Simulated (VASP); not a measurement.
# Co3W (Pm-3m) in VASP: single point with r2SCAN

Aim: the single point of Co3W with r2SCAN.

All numbers are computed with VASP 6.6.1; they aren't measurements. Logs are shortened: lines on timing, memory, paths and dates and some standing lists are left out, and cuts for length are marked.

## (1) The cell of the first run

The structure is cubic, space group Pm-3m (No. 221). Conventional cell: a = 3.565 Å, b = 3.565 Å, c = 3.565 Å, α = 90.00°, β = 90.00°, γ = 90.00°. Co (site symmetry 4/mmm) has 8 Co at 2.52 Å and 4 W at 2.52 Å within 3.3 Å. W (site symmetry m-3m) has 12 Co at 2.52 Å within 3.3 Å.

## (2) Single point, r2SCAN, collinear spin, ferrimagnetic start

Contents of POSCAR:

```
Co3W
1.0
    3.5646620941      0.0000000000      0.0000000000
    0.0000000000      3.5646620941      0.0000000000
    0.0000000000      0.0000000000      3.5646620941
Co W
3 1
Direct
    0.5000000000      0.5000000000      0.0000000000
    0.5000000000      0.0000000000      0.5000000000
    0.0000000000      0.5000000000      0.5000000000
    0.0000000000      0.0000000000      0.0000000000
```

Contents of INCAR.step1:

```
PREC = Accurate ; ENCUT = 520
ISMEAR = 0 ; SIGMA = 0.15
LREAL = False ; LASPH = True
NELM = 150 ; ISPIN = 2
MAGMOM = -0.53 -0.53 -0.53 0.2 ; LMAXMIX = 4
NBANDS = 32 ; GGA = PE
ALGO = Normal ; EDIFF = 1E-4
LWAVE = True ; LCHARG = False
```

Contents of INCAR.step2:

```
PREC = Accurate ; ENCUT = 520
EDIFF = 1E-7 ; ISMEAR = 0
SIGMA = 0.15 ; LREAL = False
LASPH = True ; NELM = 150
ALGO = Normal ; ISIF = 2
LWAVE = False ; LCHARG = False
ISPIN = 2 ; MAGMOM = -0.53 -0.53 -0.53 0.2
LORBIT = 11 ; LMAXMIX = 4
METAGGA = R2SCAN ; LMIXTAU = True
NBANDS = 32 ; ISTART = 1
```

Contents of KPOINTS:

```
regular mesh
0
Gamma
  14 14 14
```

Potentials or basis: VASP PAW PBE potentials, release 64 (Co, W_sv).

On the command line:

```
$ cat potpaw_PBE.64/Co/POTCAR potpaw_PBE.64/W_sv/POTCAR > POTCAR
$ cp INCAR.step1 INCAR
$ mpirun -np 1 vasp_std > vasp.out
$ cp INCAR.step2 INCAR
$ mpirun -np 1 vasp_std > vasp.out
```

OUTCAR:

```text
PREC = Accurate
   ENCUT = 520
   EDIFF = 1E-7
   ISMEAR = 0
   LREAL = False
   LASPH = True
   NELM = 150
   ISIF = 2
   ISPIN = 2
   LORBIT = 11
   METAGGA = R2SCAN
   ISTART = 1

 ion  position               nearest neighbor table
   1  0.500  0.500  0.000-   2 2.52   3 2.52   4 2.52   2 2.52   3 2.52   2 2.52   4 2.52   2 2.52
                             3 2.52   4 2.52   3 2.52   4 2.52
   2  0.500  0.000  0.500-   1 2.52   3 2.52   4 2.52   1 2.52   4 2.52   1 2.52   3 2.52   1 2.52
                             3 2.52   4 2.52   4 2.52   3 2.52
   3  0.000  0.500  0.500-   1 2.52   2 2.52   4 2.52   1 2.52   4 2.52   2 2.52   4 2.52   4 2.52
                             1 2.52   2 2.52   1 2.52   2 2.52
   4  0.000  0.000  0.000-   1 2.52   2 2.52   3 2.52   2 2.52   3 2.52   1 2.52   3 2.52   3 2.52
                             1 2.52   2 2.52   2 2.52   1 2.52

  LATTYP: Found a simple cubic cell.
 ALAT       =     3.5646620941

  Lattice vectors:

 A1 = (   3.5646620941,   0.0000000000,   0.0000000000)
 A2 = (   0.0000000000,   3.5646620941,   0.0000000000)
 A3 = (   0.0000000000,   0.0000000000,   3.5646620941)

Analysis of symmetry for initial positions (statically):
=====================================================================
 Subroutine PRICEL returns:
 Original cell was already a primitive cell.

 Routine SETGRP: Setting up the symmetry group for a
 simple cubic supercell.

 Subroutine GETGRP returns: Found 48 space group operations
 (whereof 48 operations were pure point group operations)
 out of a pool of 48 trial point group operations.

The static configuration has the point symmetry O_h .

Analysis of symmetry for dynamics (positions and initial velocities):
=====================================================================
 Subroutine PRICEL returns:
 Original cell was already a primitive cell.

 Routine SETGRP: Setting up the symmetry group for a
 simple cubic supercell.

 Subroutine GETGRP returns: Found 48 space group operations
 (whereof 48 operations were pure point group operations)
 out of a pool of 48 trial point group operations.

The dynamic configuration has the point symmetry O_h .

Analysis of structural, dynamic, and magnetic symmetry:
=====================================================================
 Subroutine PRICEL returns:
 Original cell was already a primitive cell.

 Routine SETGRP: Setting up the symmetry group for a
 simple cubic supercell.

 Subroutine GETGRP returns: Found 48 space group operations
 (whereof 48 operations were pure point group operations)
 out of a pool of 48 trial point group operations.

The overall configuration has the point symmetry O_h .

 Subroutine INISYM returns: Found 48 space group operations
 (whereof 48 operations are pure point group operations),
 and found     1 'primitive' translations

----------------------------------------------------------------------------------------

                                     Primitive cell

  volume of cell :      45.2955

  direct lattice vectors                    reciprocal lattice vectors
     3.564662094  0.000000000  0.000000000     0.280531499  0.000000000  0.000000000
     0.000000000  3.564662094  0.000000000     0.000000000  0.280531499  0.000000000
     0.000000000  0.000000000  3.564662094     0.000000000  0.000000000  0.280531499

  length of vectors
     3.564662094  3.564662094  3.564662094     0.280531499  0.280531499  0.280531499

  position of ions in fractional coordinates (direct lattice)
     0.500000000  0.500000000  0.000000000
     0.500000000  0.000000000  0.500000000
     0.000000000  0.500000000  0.500000000
     0.000000000  0.000000000  0.000000000

  ion indices of the primitive-cell ions
   primitive index   ion index
                 1           1
                 2           2
                 3           3
                 4           4

----------------------------------------------------------------------------------------

 KPOINTS: regular mesh

Automatic generation of k-mesh.
 Grid dimensions read from file:
 generate k-points for:   14   14   14

 Generating k-lattice:

  Cartesian coordinates                     Fractional coordinates (reciprocal lattice)
     0.020037964  0.000000000  0.000000000     0.071428571  0.000000000  0.000000000
     0.000000000  0.020037964  0.000000000     0.000000000  0.071428571  0.000000000
     0.000000000  0.000000000  0.020037964     0.000000000  0.000000000  0.071428571

  Length of vectors
     0.020037964  0.020037964  0.020037964

  Shift w.r.t. Gamma in fractional coordinates (k-lattice)
     0.000000000  0.000000000  0.000000000

 Subroutine IBZKPT returns following result:
 ===========================================

 Found    120 irreducible k-points:

 Following reciprocal coordinates:
            Coordinates               Weight
  0.000000  0.000000  0.000000      1.000000
  0.071429  0.000000  0.000000      6.000000
  0.142857  0.000000  0.000000      6.000000
  0.214286  0.000000  0.000000      6.000000
  0.285714  0.000000  0.000000      6.000000
  0.357143  0.000000  0.000000      6.000000
[... 16 lines left out ...]
  0.285714  0.214286  0.000000     24.000000
  0.357143  0.214286  0.000000     24.000000
 [... further k-points ...]
   k-points           NKPTS =    120   k-points in BZ     NKDIM =    120   number of bands    NBANDS=     32
   number of dos      NEDOS =    301   number of ions     NIONS =      4
   total plane-waves  NPLWV =  21952
   dimension x,y,z NGX =    28 NGY =   28 NGZ =   28
   dimension x,y,z NGXF=    56 NGYF=   56 NGZF=   56
   ions per type =               3   1
   NGX,Y,Z   is equivalent  to a cutoff of  13.06, 13.06, 13.06 a.u.
   NGXF,Y,Z  is equivalent  to a cutoff of  26.12, 26.12, 26.12 a.u.
 SYSTEM =  unknown system
   PREC   = accura    normal or accurate (medium, high low for compatibility)
   ISTART =      1    job   : 0-new  1-cont  2-samecut
   ICHARG =      0    charge: 1-file 2-atom 10-const
   ISPIN  =      2    spin polarized calculation?
   LNONCOLLINEAR =      F non collinear calculations
   LSORBIT =      F    spin-orbit coupling
   LASPH  =      T    aspherical Exc in radial PAW
   ENCUT  =  520.0 eV  38.22 Ry    6.18 a.u.   6.63  6.63  6.63*2*pi/ulx,y,z
   NELM   =    150;   NELMIN=  2; NELMDL=  0     # of ELM steps
   EDIFF  = 0.1E-06   stopping-criterion for ELM
   LREAL  =      F    real-space projection
   EDIFFG = 0.1E-05   stopping-criterion for IOM
   NSW    =      0    number of steps for IOM
   IBRION =     -1    ionic relax: 0-MD 1-quasi-New 2-CG
   NFREE  =      0    steps in history (QN), initial steepest desc. (CG)
   ISIF   =      2    stress and relaxation
   ISYM   =      2    0-nonsym 1-usesym 2-fastsym
   POTIM  = 0.5000    time-step for ionic-motion
   TEBEG  =    0.0;   TEEND  =   0.0 temperature during run
   PSTRESS=    0.0 pullay stress
   NELECT =      41.0000    total number of electrons
   NUPDOWN=      -1.0000    fix difference up-down
   EMIN   =  10.00;   EMAX   =-10.00  energy-range for DOS
   EFERMI =   0.00;   METHOD = LEGACY
   ISMEAR =     0;   SIGMA  =   0.15  broadening in eV -4-tet -1-fermi 0-gaus
   EFERMI_NEDOS =   21; number of points for ismear=-14 and -15
   IALGO  =     38    algorithm
   IMIX   =      4    mixing-type and parameters
     AMIX     =   0.40;   BMIX     =  1.00
     AMIX_MAG =   1.60;   BMIX_MAG =  1.00
  volume/ion in A,a.u.               =      11.32        76.42
  Fermi-wavevector in a.u.,A,eV,Ry     =   1.583620  2.992609 34.121418  2.507854
  Thomas-Fermi vector in A             =   2.683363
   LORBIT       =     11    0 simple, 1 ext, 2 COOP (PROOUT), +10 PAW based schemes
   METAGGA = R2SCAN    functional components
   LHFCALC =     F    Hartree Fock is set to
   AEXX    =    0.0000 exact exchange contribution
   IVDW    =     0    specifies the selected vdW correction
   LEPSILON=     F    determine dielectric tensor
   LRPA    =     F    only Hartree local field effects (RPA)
 spin polarized calculation
 Gauss-broadening in eV      SIGMA  =   0.15
  energy-cutoff  :      520.00
  volume of cell :       45.30
 maximum number of plane-waves:      1242
 NGX is ok and might be reduce to    28
   NGX = 13   NGY = 13   NGZ = 13

 number of electron      41.0000028 magnetization      -1.0207115

 Free energy of the ion-electron system (eV)
  ---------------------------------------------------
  ext. energy  EPLUGINS =         0.00000000
  ---------------------------------------------------
  free energy    TOTEN  =       -90.48472645 eV

  energy without entropy =      -90.46907799  energy(sigma->0) =      -90.47690222

 E-fermi :  11.5906     XC(G=0): -15.1894

 val. band max:       11.5851696772   @ k =   0.5000   0.1429   0.0000
 cond. band min:      11.5941746406   @ k =   0.5000   0.5000   0.5000
 fundamental gap:      0.0090049634
 Fermi energy:        11.5905728081

 spin component 1

 k-point     1 :       0.0000    0.0000    0.0000
  band No.  band energies     occupation
      1     -65.0738      1.00000
      2     -28.6269      1.00000
      3     -28.6269      1.00000
      4     -28.6269      1.00000
      5       1.3131      1.00000
      6       5.2162      1.00000
[... 24 lines left out ...]
     31      24.4656      0.00000
     32      24.4656      0.00000

 k-point     2 :       0.0714    0.0000    0.0000
  band No.  band energies     occupation
      1     -65.0736      1.00000
      2     -28.6311      1.00000
      3     -28.6270      1.00000
      4     -28.6270      1.00000
      5       1.3935      1.00000
      6       5.2626      1.00000
[... 24 lines left out ...]
     31      24.5660      0.00000
     32      24.5660      0.00000
[... 733 lines left out ...]
     31      25.1055      0.00000
     32      25.4402      0.00000

 k-point    24 :       0.3571    0.2143    0.0000
  band No.  band energies     occupation
      1     -65.0709      1.00000
      2     -28.6917      1.00000
      3     -28.6566      1.00000
      4     -28.6307      1.00000
      5       3.7174      1.00000
      6       6.0689      1.00000
[... 24 lines left out ...]
     31      24.4786      0.00000
     32      25.4060      0.00000

 [... further k-points ...]

 spin component 2

 k-point     1 :       0.0000    0.0000    0.0000
  band No.  band energies     occupation
      1     -64.9521      1.00000
      2     -28.4649      1.00000
      3     -28.4649      1.00000
      4     -28.4649      1.00000
      5       1.5601      1.00000
      6       5.1882      1.00000
[... 24 lines left out ...]
     31      24.5211      0.00000
     32      24.5211      0.00000

 k-point     2 :       0.0714    0.0000    0.0000
  band No.  band energies     occupation
      1     -64.9520      1.00000
      2     -28.4690      1.00000
      3     -28.4650      1.00000
      4     -28.4650      1.00000
      5       1.6400      1.00000
      6       5.2344      1.00000
[... 24 lines left out ...]
     31      24.6174      0.00000
     32      24.6174      0.00000
[... 733 lines left out ...]
     31      25.0832      0.00000
     32      25.3781      0.00000

 k-point    24 :       0.3571    0.2143    0.0000
  band No.  band energies     occupation
      1     -64.9493      1.00000
      2     -28.5283      1.00000
      3     -28.4940      1.00000
      4     -28.4687      1.00000
      5       3.9428      1.00000
      6       6.1431      1.00000
[... 24 lines left out ...]
     31      24.4003      0.00000
     32      25.3776      0.00000

 [... further k-points ...]
[... 5 lines left out ...]
  --------------------------------------------------------------------------------------
  -------------------------------------------------------------------------------------
  Total        0.1897226      0.1897226      0.1897226      0.0000000      0.0000000      0.0000000
  in kB        6.7108033      6.7108033      6.7108033      0.0000000      0.0000000      0.0000000
  external PRESSURE =       6.7108033 kB  Pullay stress =       0.0000000 kB

 VOLUME and BASIS-vectors are now :
 -----------------------------------------------------------------------------
  energy-cutoff  :      520.00
  volume of cell :       45.30
      direct lattice vectors                 reciprocal lattice vectors
     3.564662094  0.000000000  0.000000000     0.280531499  0.000000000  0.000000000
     0.000000000  3.564662094  0.000000000     0.000000000  0.280531499  0.000000000
     0.000000000  0.000000000  3.564662094     0.000000000  0.000000000  0.280531499

 POSITION                                       TOTAL-FORCE (eV/Angst)
 -----------------------------------------------------------------------------------
      1.78233      1.78233      0.00000         0.000000      0.000000      0.000000
      1.78233      0.00000      1.78233         0.000000      0.000000      0.000000
      0.00000      1.78233      1.78233         0.000000      0.000000      0.000000
      0.00000      0.00000      0.00000         0.000000      0.000000      0.000000
 -----------------------------------------------------------------------------------
    total drift:                                0.000000      0.000000      0.000000

  FREE ENERGIE OF THE ION-ELECTRON SYSTEM (eV)
  ---------------------------------------------------
  free  energy   TOTEN  =       -90.4847264471 eV

  energy  without entropy=      -90.4690779878  energy(sigma->0) =      -90.47690222

 total charge

# of ion       s       p       d       tot
------------------------------------------
    1        0.538   0.636   7.374   8.549
    2        0.538   0.636   7.374   8.549
    3        0.538   0.636   7.374   8.549
    4        2.440   6.349   3.255  12.044
--------------------------------------------------
tot          4.055   8.258  25.376  37.690

 magnetization (x)

# of ion       s       p       d       tot
------------------------------------------
    1        0.007   0.033  -0.500  -0.460
    2        0.007   0.033  -0.500  -0.460
    3        0.007   0.033  -0.500  -0.460
    4        0.007   0.033   0.200   0.241
--------------------------------------------------
tot          0.028   0.133  -1.301  -1.140
```

Run time: 17 min. Hardware: 1 thread of Intel Xeon 6975P-C, shared host; peak memory 0.38 GiB.

Results:

```
Free energy                                           : -90.4847 eV
Pressure                                              : 0.7 GPa
Band gap on the k mesh                                : zero (filled and empty bands overlap)
Net moment                                            : -1.02 μB per cell
Site moments                                          : Co -0.46; W +0.24 μB
Valence electrons inside the program's atomic spheres : Co 8.55; W 12.04
```

Caveat: the PAW data sets were made with another functional, which shifts forces and pressure a little; spin-orbit coupling is left out, which moves the levels of the heavy elements.
